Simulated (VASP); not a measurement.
Write the native input for VASP 6.6.1 that does the following.

```
Task                   : work function
Functional             : PBE
Potentials or basis    : VASP PAW PBE potentials, release 64 (S, W_sv, Mo_sv)
Cutoff                 : 520 eV
k mesh                 : 10 × 10 × 1
Occupations            : gaussian, width 0.05 eV
Spin                   : no spin polarisation
Dipole correction      : yes
Further INCAR settings : ALGO = Normal; EDIFF = 1e-06
```

The structure of MoWS4 lies in POSCAR:

```
MoWS4
1.0
    3.1848889170      0.0000000000      0.0000000000
   -1.5924444585      2.7581947103      0.0000000000
    0.0000000000      0.0000000000     54.8604561540
S W Mo
8 2 2
Direct
    0.3333333300      0.6666666600      0.1367104929
    0.3333333300      0.6666666600      0.1935441021
    0.6666666700      0.3333333400      0.4127815611
    0.6666666700      0.3333333400      0.4693066620
    0.3333333300      0.6666666600      0.5306933380
    0.3333333300      0.6666666600      0.5875269472
    0.6666666700      0.3333333400      0.8067644062
    0.6666666700      0.3333333400      0.8632895071
    0.6666666700      0.3333333400      0.1651335500
    0.6666666700      0.3333333400      0.5591163951
    0.3333333300      0.6666666600      0.4410388224
    0.3333333300      0.6666666600      0.8350216674
```

The cell isn't the ideal one: the (0 0 1) slab of MoWS4, cut from the database cell, not relaxed.

These files were run (other wordings do the same):

INCAR

```
SYSTEM = MoWS4
PREC     = Accurate       ! precision mode
ENCUT    = 520            ! plane-wave cutoff, eV
EDIFF    = 1E-6           ! SCF threshold, eV
ISMEAR   = 0              ! smearing method
SIGMA    = 0.05           ! smearing width, eV
LREAL    = .FALSE.        ! projectors in reciprocal space
LASPH    = .TRUE.         ! aspherical terms in the spheres
NELM     = 60             ! most SCF steps
ALGO     = Normal         ! electronic algorithm
ISIF     = 2              ! what is computed and relaxed
LWAVE    = .FALSE.        ! write WAVECAR
LCHARG   = .TRUE.         ! write CHGCAR
LDIPOL   = .TRUE.       
IDIPOL   = 3            
DIPOL    = 0.5 0.5 0.500
GGA      = PE             ! functional
LELF     = .TRUE.         ! ELF
LVHAR    = .TRUE.       
LVACPOTAV= .TRUE.
```

KPOINTS

```
regular mesh
0
G
  10 10 1
  0 0 0
```

Potentials or basis: VASP PAW PBE potentials, release 64 (S, W_sv, Mo_sv).

Command:

```console
$ cat potpaw_PBE.64/S/POTCAR potpaw_PBE.64/W_sv/POTCAR potpaw_PBE.64/Mo_sv/POTCAR > POTCAR
$ mpirun -np 1 vasp_std > vasp.out
```

It gave:

```json
{
 "Largest force": "0.269 eV/Å",
 "Band gap on the k mesh": "1.30 eV, indirect (least direct gap 1.69 eV)",
 "Ionisation potential of the upper face": "5.45 eV"
}
```

Caveat: spin-orbit coupling is left out, which moves the levels of the heavy elements.

Run time: 8.5 min on 1 thread of Intel(R) Xeon(R) 6975P-C (Granite Rapids), on a shared host, peak memory 0.75 GiB.
